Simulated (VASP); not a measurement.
# Cr2N (P-31m) in VASP: notebook, part 2 of 2

VASP 6.6.1. The steps go on from the part before.

## (4) Single point, PBEsol (volume scaled by 0.94, then relaxed in part)

Input file INCAR:

```
SYSTEM = Cr2N
  PREC = Accurate
  ENCUT = 520
  EDIFF = 1E-6
  ISMEAR = 0
  SIGMA = 0.1
  LREAL = .False.
  LASPH = .True.
  NELM = 60
  ALGO = Normal
  ISIF = 2
  LWAVE = .False.
  LCHARG = .True.
  GGA = PS
  LELF = .True.
  LVHAR = .True.
  NBANDS = 54
```

Input file KPOINTS:

```
regular mesh
0
Gamma
  12 12 8
  0 0 0
```

Input file POSCAR:

```
Cr2N
1.0
    4.6223385585      0.0000000000      0.0000000000
   -2.3111692792      4.0030626165      0.0000000000
    0.0000000000      0.0000000000      4.2700881118
Cr N
6 3
Direct
    0.3285690715      0.0000000000      0.2499953891
    0.0000000000      0.3285690715      0.2499953891
    0.6714309285      0.6714309285      0.2499953891
    0.0000000000      0.6714309285      0.7500046109
    0.6714309285      0.0000000000      0.7500046109
    0.3285690715      0.3285690715      0.7500046109
    0.3333333333      0.6666666667      0.5000000000
    0.6666666667      0.3333333333      0.5000000000
    0.0000000000      0.0000000000      0.0000000000
```

The run is started by

```bash
> cat potpaw_PBE.64/Cr_pv/POTCAR potpaw_PBE.64/N/POTCAR > POTCAR
> mpirun -np 1 vasp_std > vasp.out
```

It took 15 min on 1 thread of Oxide Virtual Turin-like, shared host; peak memory 0.44 GiB.

The run converged. Its results:

```yaml
Free_energy: -91.7253 eV
Pressure: 23.0 GPa
Largest_force: 0.023 eV/Å
```

Forces on the atoms (eV/Å):
```
Cr   0.013  0.000 -0.019
Cr  -0.006  0.011 -0.019
Cr  -0.006 -0.011 -0.019
Cr   0.006 -0.011  0.019
Cr  -0.013  0.000  0.019
Cr   0.006  0.011  0.019
N    0.000  0.000  0.000
N    0.000  0.000  0.000
N    0.000  0.000  0.000
```

Stress tensor (GPa, compression positive):
```
23.05  0.00  0.00
 0.00 23.05  0.00
 0.00  0.00 22.76
```

Levels at points of the mesh, in eV from the Fermi level:
```tsv
k point	band 40	band 41	band 42	band 43	band 44	band 45	band 46	band 47	band 48	band 49
(0.00, 0.00, 0.00)	-1.09	-1.04	-1.04	-0.68	-0.68	-0.47	0.89	0.89	0.98	0.98
(0.50, 0.00, 0.00)	-0.44	-0.41	-0.37	-0.29	0.42	0.44	0.52	0.66	0.72	1.24
(0.00, 0.00, 0.50)	-1.90	-1.51	-0.31	-0.27	-0.27	0.45	0.45	0.47	0.47	0.84
(0.50, 0.00, 0.50)	-1.04	-0.79	-0.73	-0.61	-0.20	0.08	0.70	0.71	0.90	0.96
```

Caveat: the PAW data sets were made with another functional, which shifts forces and pressure a little; the run has no spin polarisation. Spin polarisation is off, so any magnetic state and its effect on volume and gap are missing.

## (5) Single point, PBEsol (volume scaled by 0.97, then relaxed in part)

Input file INCAR:

```
ALGO     = Normal         # electronic algorithm
EDIFF    = 1E-6           # SCF threshold, eV
ENCUT    = 520            # plane-wave cutoff, eV
GGA      = PS             # functional
ISIF     = 2              # what is computed and relaxed
ISMEAR   = 0              # smearing method
LASPH    = True           # aspherical terms in the spheres
LCHARG   = False          # write CHGCAR
LREAL    = False          # projectors in reciprocal space
LWAVE    = False          # write WAVECAR
NBANDS   = 54             # bands
NELM     = 80             # most SCF steps
PREC     = Accurate       # precision mode
SIGMA    = 0.1            # smearing width, eV
```

Input file KPOINTS:

```
k-points
0
Gamma
  12 12 8
```

Input file POSCAR:

```
Cr2N
1.0
    4.6720449658      0.0000000000      0.0000000000
   -2.3360224829      4.0461096280      0.0000000000
    0.0000000000      0.0000000000      4.3131066087
Cr N
6 3
Direct
    0.3273759509      0.0000000000      0.2516632922
    0.0000000000      0.3273759509      0.2516632922
    0.6726240491      0.6726240491      0.2516632922
    0.0000000000      0.6726240491      0.7483367078
    0.6726240491      0.0000000000      0.7483367078
    0.3273759509      0.3273759509      0.7483367078
    0.3333333333      0.6666666667      0.5000000000
    0.6666666667      0.3333333333      0.5000000000
    0.0000000000      0.0000000000      0.0000000000
```

The run is started by

```bash
> cat potpaw_PBE.64/Cr_pv/POTCAR potpaw_PBE.64/N/POTCAR > POTCAR
> mpirun -np 1 vasp_std > vasp.out
```

It took 17 min on 1 thread of Oxide Virtual Turin-like, shared host; peak memory 0.46 GiB.

Results (log left out):

```yaml
Free_energy: -91.9893 eV
Pressure: 10.7 GPa
Largest_force: 0.018 eV/Å
```

Forces on the atoms (eV/Å):
```
Cr   0.011  0.000 -0.014
Cr  -0.006  0.010 -0.014
Cr  -0.006 -0.010 -0.014
Cr   0.006 -0.010  0.014
Cr  -0.011  0.000  0.014
Cr   0.006  0.010  0.014
N    0.000  0.000  0.000
N    0.000  0.000  0.000
N    0.000  0.000  0.000
```

Stress tensor (GPa, compression positive):
```
10.79  0.00  0.00
 0.00 10.79  0.00
 0.00  0.00 10.53
```

Levels at points of the mesh, in eV from the Fermi level:
```
           k point  band 40  band 41  band 42  band 43  band 44  band 45  band 46  band 47
(0.00, 0.00, 0.00)    -1.05    -0.96    -0.96    -0.64    -0.64    -0.45     0.87     0.87
(0.50, 0.00, 0.00)    -0.44    -0.40    -0.35    -0.27     0.38     0.45     0.49     0.65
(0.00, 0.00, 0.50)    -1.82    -1.45    -0.32    -0.31    -0.31     0.42     0.42     0.43
(0.50, 0.00, 0.50)    -0.98    -0.78    -0.72    -0.58    -0.16     0.14     0.66     0.67
```

Caveat: the PAW data sets were made with another functional, which shifts forces and pressure a little; the run has no spin polarisation. Spin polarisation is off, so any magnetic state and its effect on volume and gap are missing.

## (6) Overview

```csv
cell,gap on the mesh (eV),pressure (GPa),largest force (eV/Å)
"a = 4.517, b = 4.517, c = 4.187 Å, angles 90.0, 90.0, 120.0°, 9 atoms",none,54.4,0.04
"a = 4.571, b = 4.571, c = 4.228 Å, angles 90.0, 90.0, 120.0°, 9 atoms",none,37.4,0.03
"a = 4.622, b = 4.622, c = 4.270 Å, angles 90.0, 90.0, 120.0°, 9 atoms",none,23.0,0.02
"a = 4.672, b = 4.672, c = 4.313 Å, angles 90.0, 90.0, 120.0°, 9 atoms",none,10.7,0.02
```

Alike in all rows: task single point; level PBEsol; potentials or basis VASP PAW PBE potentials, release 64 (Cr_pv, N); no spin polarisation; k mesh 12 × 12 × 8; cutoff (eV) 520; smearing gaussian 0.1 eV.

Caveats: the PAW data sets were made with another functional, which shifts forces and pressure a little; the run has no spin polarisation.

Absolute energies hang on the potentials; compare differences alone.
